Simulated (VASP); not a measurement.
# MnNi3 (Pm-3m) in VASP: single point with r2SCAN

Aim: the single point of MnNi3 with r2SCAN.

Program: VASP 6.6.1. These are calculated values, not measurements. Logs are shortened: lines on timing, memory, paths and dates and some standing lists are left out, and cuts for length are marked.

**1. The cell of the first run**

The structure is cubic, space group Pm-3m (No. 221). Conventional cell: a = 3.593 Å, b = 3.593 Å, c = 3.593 Å, α = 90.00°, β = 90.00°, γ = 90.00°. Mn (site symmetry m-3m) has 12 Ni at 2.54 Å within 3.4 Å. Ni (site symmetry 4/mmm) has 4 Mn at 2.54 Å and 8 Ni at 2.54 Å within 3.4 Å.

**2. Single point, r2SCAN, collinear spin, ferromagnetic start**

File POSCAR:

```
MnNi3
1.0
    3.5930000000      0.0000000000      0.0000000000
    0.0000000000      3.5930000000      0.0000000000
    0.0000000000      0.0000000000      3.5930000000
Mn Ni
1 3
Direct
    0.0000000000      0.0000000000      0.0000000000
    0.0000000000      0.5000000000      0.5000000000
    0.5000000000      0.0000000000      0.5000000000
    0.5000000000      0.5000000000      0.0000000000
```

File INCAR.step1:

```
SYSTEM = MnNi3
  ALGO = Normal
  EDIFF = 1E-4
  ENCUT = 520
  GGA = PE
  ISMEAR = 0
  ISPIN = 2
  LASPH = .True.
  LCHARG = .False.
  LMAXMIX = 4
  LREAL = .False.
  LWAVE = .True.
  MAGMOM = 3.9 0.82 0.82 0.82
  NBANDS = 34
  NELM = 150
  PREC = Accurate
  SIGMA = 0.1
```

File INCAR.step2:

```
SYSTEM = MnNi3
  ALGO = Normal
  EDIFF = 1E-6
  ENCUT = 520
  ISIF = 2
  ISMEAR = 0
  ISPIN = 2
  ISTART = 1
  LASPH = .True.
  LCHARG = .False.
  LMAXMIX = 4
  LMIXTAU = .True.
  LORBIT = 11
  LREAL = .False.
  LWAVE = .False.
  MAGMOM = 3.9 0.82 0.82 0.82
  METAGGA = R2SCAN
  NBANDS = 34
  NELM = 150
  PREC = Accurate
  SIGMA = 0.1
```

File KPOINTS:

```
k-points
0
Gamma
  12 12 12
  0 0 0
```

Potentials or basis: VASP PAW PBE potentials, release 64 (Mn_pv, Ni).

Run with:

```
cat potpaw_PBE.64/Mn_pv/POTCAR potpaw_PBE.64/Ni/POTCAR > POTCAR
cp INCAR.step1 INCAR
mpirun -np 1 vasp_std > vasp.out
cp INCAR.step2 INCAR
mpirun -np 1 vasp_std > vasp.out
```

OUTCAR:

```text
SYSTEM = MnNi3
   EDIFF = 1E-6
   ENCUT = 520
   ISIF = 2
   ISMEAR = 0
   ISPIN = 2
   ISTART = 1
   LASPH = .True.
   LORBIT = 11
   LREAL = .False.
   METAGGA = R2SCAN
   NELM = 150
   PREC = Accurate

 ion  position               nearest neighbor table
   1  0.000  0.000  0.000-   2 2.54   3 2.54   4 2.54   2 2.54   3 2.54   2 2.54   4 2.54   2 2.54
                             3 2.54   4 2.54   3 2.54   4 2.54
   2  0.000  0.500  0.500-   1 2.54   3 2.54   4 2.54   1 2.54   4 2.54   1 2.54   3 2.54   1 2.54
                             3 2.54   4 2.54   4 2.54   3 2.54
   3  0.500  0.000  0.500-   1 2.54   2 2.54   4 2.54   1 2.54   4 2.54   2 2.54   4 2.54   4 2.54
                             1 2.54   2 2.54   1 2.54   2 2.54
   4  0.500  0.500  0.000-   1 2.54   2 2.54   3 2.54   2 2.54   3 2.54   1 2.54   3 2.54   3 2.54
                             1 2.54   2 2.54   2 2.54   1 2.54

  LATTYP: Found a simple cubic cell.
 ALAT       =     3.5930000000

  Lattice vectors:

 A1 = (   3.5930000000,   0.0000000000,   0.0000000000)
 A2 = (   0.0000000000,   3.5930000000,   0.0000000000)
 A3 = (   0.0000000000,   0.0000000000,   3.5930000000)

Analysis of symmetry for initial positions (statically):
=====================================================================
 Subroutine PRICEL returns:
 Original cell was already a primitive cell.

 Routine SETGRP: Setting up the symmetry group for a
 simple cubic supercell.

 Subroutine GETGRP returns: Found 48 space group operations
 (whereof 48 operations were pure point group operations)
 out of a pool of 48 trial point group operations.

The static configuration has the point symmetry O_h .

Analysis of symmetry for dynamics (positions and initial velocities):
=====================================================================
 Subroutine PRICEL returns:
 Original cell was already a primitive cell.

 Routine SETGRP: Setting up the symmetry group for a
 simple cubic supercell.

 Subroutine GETGRP returns: Found 48 space group operations
 (whereof 48 operations were pure point group operations)
 out of a pool of 48 trial point group operations.

The dynamic configuration has the point symmetry O_h .

Analysis of structural, dynamic, and magnetic symmetry:
=====================================================================
 Subroutine PRICEL returns:
 Original cell was already a primitive cell.

 Routine SETGRP: Setting up the symmetry group for a
 simple cubic supercell.

 Subroutine GETGRP returns: Found 48 space group operations
 (whereof 48 operations were pure point group operations)
 out of a pool of 48 trial point group operations.

The overall configuration has the point symmetry O_h .

 Subroutine INISYM returns: Found 48 space group operations
 (whereof 48 operations are pure point group operations),
 and found     1 'primitive' translations

----------------------------------------------------------------------------------------

                                     Primitive cell

  volume of cell :      46.3844

  direct lattice vectors                    reciprocal lattice vectors
     3.593000000  0.000000000  0.000000000     0.278318954  0.000000000  0.000000000
     0.000000000  3.593000000  0.000000000     0.000000000  0.278318954  0.000000000
     0.000000000  0.000000000  3.593000000     0.000000000  0.000000000  0.278318954

  length of vectors
     3.593000000  3.593000000  3.593000000     0.278318954  0.278318954  0.278318954

  position of ions in fractional coordinates (direct lattice)
     0.000000000  0.000000000  0.000000000
     0.000000000  0.500000000  0.500000000
     0.500000000  0.000000000  0.500000000
     0.500000000  0.500000000  0.000000000

  ion indices of the primitive-cell ions
   primitive index   ion index
                 1           1
                 2           2
                 3           3
                 4           4

----------------------------------------------------------------------------------------

 KPOINTS: k-points

Automatic generation of k-mesh.
 Grid dimensions read from file:
 generate k-points for:   12   12   12

 Generating k-lattice:

  Cartesian coordinates                     Fractional coordinates (reciprocal lattice)
     0.023193246  0.000000000  0.000000000     0.083333333  0.000000000  0.000000000
     0.000000000  0.023193246  0.000000000     0.000000000  0.083333333  0.000000000
     0.000000000  0.000000000  0.023193246     0.000000000  0.000000000  0.083333333

  Length of vectors
     0.023193246  0.023193246  0.023193246

  Shift w.r.t. Gamma in fractional coordinates (k-lattice)
     0.000000000  0.000000000  0.000000000

 Subroutine IBZKPT returns following result:
 ===========================================

 Found     84 irreducible k-points:

 Following reciprocal coordinates:
            Coordinates               Weight
  0.000000  0.000000  0.000000      1.000000
  0.083333  0.000000  0.000000      6.000000
  0.166667  0.000000  0.000000      6.000000
  0.250000  0.000000  0.000000      6.000000
  0.333333  0.000000  0.000000      6.000000
  0.416667  0.000000  0.000000      6.000000
[... 16 lines left out ...]
  0.333333  0.333333  0.000000     12.000000
  0.416667  0.333333  0.000000     24.000000
 [... further k-points ...]
   k-points           NKPTS =     84   k-points in BZ     NKDIM =     84   number of bands    NBANDS=     34
   number of dos      NEDOS =    301   number of ions     NIONS =      4
   total plane-waves  NPLWV =  21952
   dimension x,y,z NGX =    28 NGY =   28 NGZ =   28
   dimension x,y,z NGXF=    56 NGYF=   56 NGZF=   56
   ions per type =               1   3
   NGX,Y,Z   is equivalent  to a cutoff of  12.96, 12.96, 12.96 a.u.
   NGXF,Y,Z  is equivalent  to a cutoff of  25.91, 25.91, 25.91 a.u.
 SYSTEM =  MnNi3
   PREC   = accura    normal or accurate (medium, high low for compatibility)
   ISTART =      1    job   : 0-new  1-cont  2-samecut
   ICHARG =      0    charge: 1-file 2-atom 10-const
   ISPIN  =      2    spin polarized calculation?
   LNONCOLLINEAR =      F non collinear calculations
   LSORBIT =      F    spin-orbit coupling
   LASPH  =      T    aspherical Exc in radial PAW
   ENCUT  =  520.0 eV  38.22 Ry    6.18 a.u.   6.68  6.68  6.68*2*pi/ulx,y,z
   NELM   =    150;   NELMIN=  2; NELMDL=  0     # of ELM steps
   EDIFF  = 0.1E-05   stopping-criterion for ELM
   LREAL  =      F    real-space projection
   EDIFFG = 0.1E-04   stopping-criterion for IOM
   NSW    =      0    number of steps for IOM
   IBRION =     -1    ionic relax: 0-MD 1-quasi-New 2-CG
   NFREE  =      0    steps in history (QN), initial steepest desc. (CG)
   ISIF   =      2    stress and relaxation
   ISYM   =      2    0-nonsym 1-usesym 2-fastsym
   POTIM  = 0.5000    time-step for ionic-motion
   TEBEG  =    0.0;   TEEND  =   0.0 temperature during run
   PSTRESS=    0.0 pullay stress
   NELECT =      43.0000    total number of electrons
   NUPDOWN=      -1.0000    fix difference up-down
   EMIN   =  10.00;   EMAX   =-10.00  energy-range for DOS
   EFERMI =   0.00;   METHOD = LEGACY
   ISMEAR =     0;   SIGMA  =   0.10  broadening in eV -4-tet -1-fermi 0-gaus
   EFERMI_NEDOS =   21; number of points for ismear=-14 and -15
   IALGO  =     38    algorithm
   IMIX   =      4    mixing-type and parameters
     AMIX     =   0.40;   BMIX     =  1.00
     AMIX_MAG =   1.60;   BMIX_MAG =  1.00
  volume/ion in A,a.u.               =      11.60        78.25
  Fermi-wavevector in a.u.,A,eV,Ry     =   1.596273  3.016518 34.668824  2.548087
  Thomas-Fermi vector in A             =   2.694061
   LORBIT       =     11    0 simple, 1 ext, 2 COOP (PROOUT), +10 PAW based schemes
   METAGGA = R2SCAN    functional components
   LHFCALC =     F    Hartree Fock is set to
   AEXX    =    0.0000 exact exchange contribution
   IVDW    =     0    specifies the selected vdW correction
   LEPSILON=     F    determine dielectric tensor
   LRPA    =     F    only Hartree local field effects (RPA)
 spin polarized calculation
 Gauss-broadening in eV      SIGMA  =   0.10
  energy-cutoff  :      520.00
  volume of cell :       46.38
 maximum number of plane-waves:      1269
 NGX is ok and might be reduce to    28
   NGX = 13   NGY = 13   NGZ = 13

 number of electron      43.0000049 magnetization       5.6328572

 Free energy of the ion-electron system (eV)
  ---------------------------------------------------
  ext. energy  EPLUGINS =         0.00000000
  ---------------------------------------------------
  free energy    TOTEN  =       -51.44618952 eV

  energy without entropy =      -51.43726418  energy(sigma->0) =      -51.44172685

 E-fermi :   8.6886     XC(G=0): -14.1653

 val. band max:        8.6853373758   @ k =   0.2500   0.2500   0.0833
 cond. band min:       8.6998101148   @ k =   0.3333   0.1667   0.0833
 fundamental gap:      0.0144727390
 Fermi energy:         8.6886100563

 spin component 1

 k-point     1 :       0.0000    0.0000    0.0000
  band No.  band energies     occupation
      1     -43.0446      1.00000
      2     -43.0446      1.00000
      3     -43.0446      1.00000
      4      -0.1610      1.00000
      5       3.5733      1.00000
      6       3.5733      1.00000
[... 25 lines left out ...]
     32      23.0901      0.00000
     33      23.0901      0.00000

 k-point     2 :       0.0833    0.0000    0.0000
  band No.  band energies     occupation
      1     -43.0451      1.00000
      2     -43.0447      1.00000
      3     -43.0447      1.00000
      4      -0.0699      1.00000
      5       3.6041      1.00000
      6       3.6179      1.00000
[... 25 lines left out ...]
     32      22.8217      0.00000
     33      22.8217      0.00000
[... 754 lines left out ...]
     32      21.6559      0.00000
     33      22.3412      0.00000

 k-point    24 :       0.4167    0.3333    0.0000
  band No.  band energies     occupation
      1     -43.0506      1.00000
      2     -43.0493      1.00000
      3     -43.0448      1.00000
      4       3.0413      1.00000
      5       4.1516      1.00000
      6       4.6804      1.00000
[... 25 lines left out ...]
     32      21.7098      0.00000
     33      22.8023      0.00000

 [... further k-points ...]

 spin component 2

 k-point     1 :       0.0000    0.0000    0.0000
  band No.  band energies     occupation
      1     -37.8521      1.00000
      2     -37.8521      1.00000
      3     -37.8521      1.00000
      4      -0.4014      1.00000
      5       4.5904      1.00000
      6       4.8602      1.00000
[... 25 lines left out ...]
     32      23.1001      0.00000
     33      23.1001      0.00000

 k-point     2 :       0.0833    0.0000    0.0000
  band No.  band energies     occupation
      1     -37.8529      1.00000
      2     -37.8522      1.00000
      3     -37.8522      1.00000
      4      -0.3090      1.00000
      5       4.6177      1.00000
      6       4.8638      1.00000
[... 25 lines left out ...]
     32      22.9367      0.00000
     33      22.9367      0.00000
[... 754 lines left out ...]
     32      21.9605      0.00000
     33      23.2391      0.00000

 k-point    24 :       0.4167    0.3333    0.0000
  band No.  band energies     occupation
      1     -37.8614      1.00000
      2     -37.8593      1.00000
      3     -37.8523      1.00000
      4       2.9734      1.00000
      5       4.4316      1.00000
      6       5.3645      1.00000
[... 25 lines left out ...]
     32      22.3267      0.00000
     33      23.4775      0.00000

 [... further k-points ...]

 [bands above 33 left out]

------------------------ aborting loop because EDIFF is reached ----------------------------------------

  FORCE on cell =-STRESS in cart. coord.  units (eV):
  Direction    XX          YY          ZZ          XY          YZ          ZX
  --------------------------------------------------------------------------------------
  -------------------------------------------------------------------------------------
  Total       -1.7256817     -1.7256817     -1.7256817      0.0000000      0.0000000     -0.0000000
  in kB      -59.6073225    -59.6073225    -59.6073225      0.0000000      0.0000000     -0.0000000
  external PRESSURE =     -59.6073225 kB  Pullay stress =       0.0000000 kB

 VOLUME and BASIS-vectors are now :
 -----------------------------------------------------------------------------
  energy-cutoff  :      520.00
  volume of cell :       46.38
      direct lattice vectors                 reciprocal lattice vectors
     3.593000000  0.000000000  0.000000000     0.278318954  0.000000000  0.000000000
     0.000000000  3.593000000  0.000000000     0.000000000  0.278318954  0.000000000
     0.000000000  0.000000000  3.593000000     0.000000000  0.000000000  0.278318954

 POSITION                                       TOTAL-FORCE (eV/Angst)
 -----------------------------------------------------------------------------------
      0.00000      0.00000      0.00000         0.000000      0.000000      0.000000
      0.00000      1.79650      1.79650         0.000000      0.000000      0.000000
      1.79650      0.00000      1.79650         0.000000      0.000000      0.000000
      1.79650      1.79650      0.00000         0.000000      0.000000      0.000000
 -----------------------------------------------------------------------------------
    total drift:                                0.000000      0.000000      0.000000

  FREE ENERGIE OF THE ION-ELECTRON SYSTEM (eV)
  ---------------------------------------------------
  free  energy   TOTEN  =       -51.4461895230 eV

  energy  without entropy=      -51.4372641797  energy(sigma->0) =      -51.44172685

 total charge

# of ion       s       p       d       tot
------------------------------------------
    1        0.377   6.286   4.975  11.638
    2        0.513   0.506   8.316   9.335
    3        0.513   0.506   8.316   9.335
    4        0.513   0.506   8.316   9.335
--------------------------------------------------
tot          1.916   7.802  29.923  39.641

 magnetization (x)

# of ion       s       p       d       tot
------------------------------------------
    1        0.016   0.011   3.658   3.685
    2       -0.030  -0.065   0.768   0.674
    3       -0.030  -0.065   0.768   0.674
    4       -0.030  -0.065   0.768   0.674
--------------------------------------------------
tot         -0.073  -0.183   5.964   5.707
```

It took 26 min on 1 thread of Intel Xeon 8259CL, shared host; peak memory 0.32 GiB.

What came out:

```
Free energy                                           : -51.4462 eV
Pressure                                              : -6.0 GPa
Net moment                                            : 5.63 μB per cell
Site moments                                          : Mn +3.69; Ni +0.67 μB
Valence electrons inside the program's atomic spheres : Mn 11.64; Ni 9.34
```

Caveat: the cell stands under tension; the PAW data sets were made with another functional, which shifts forces and pressure a little.
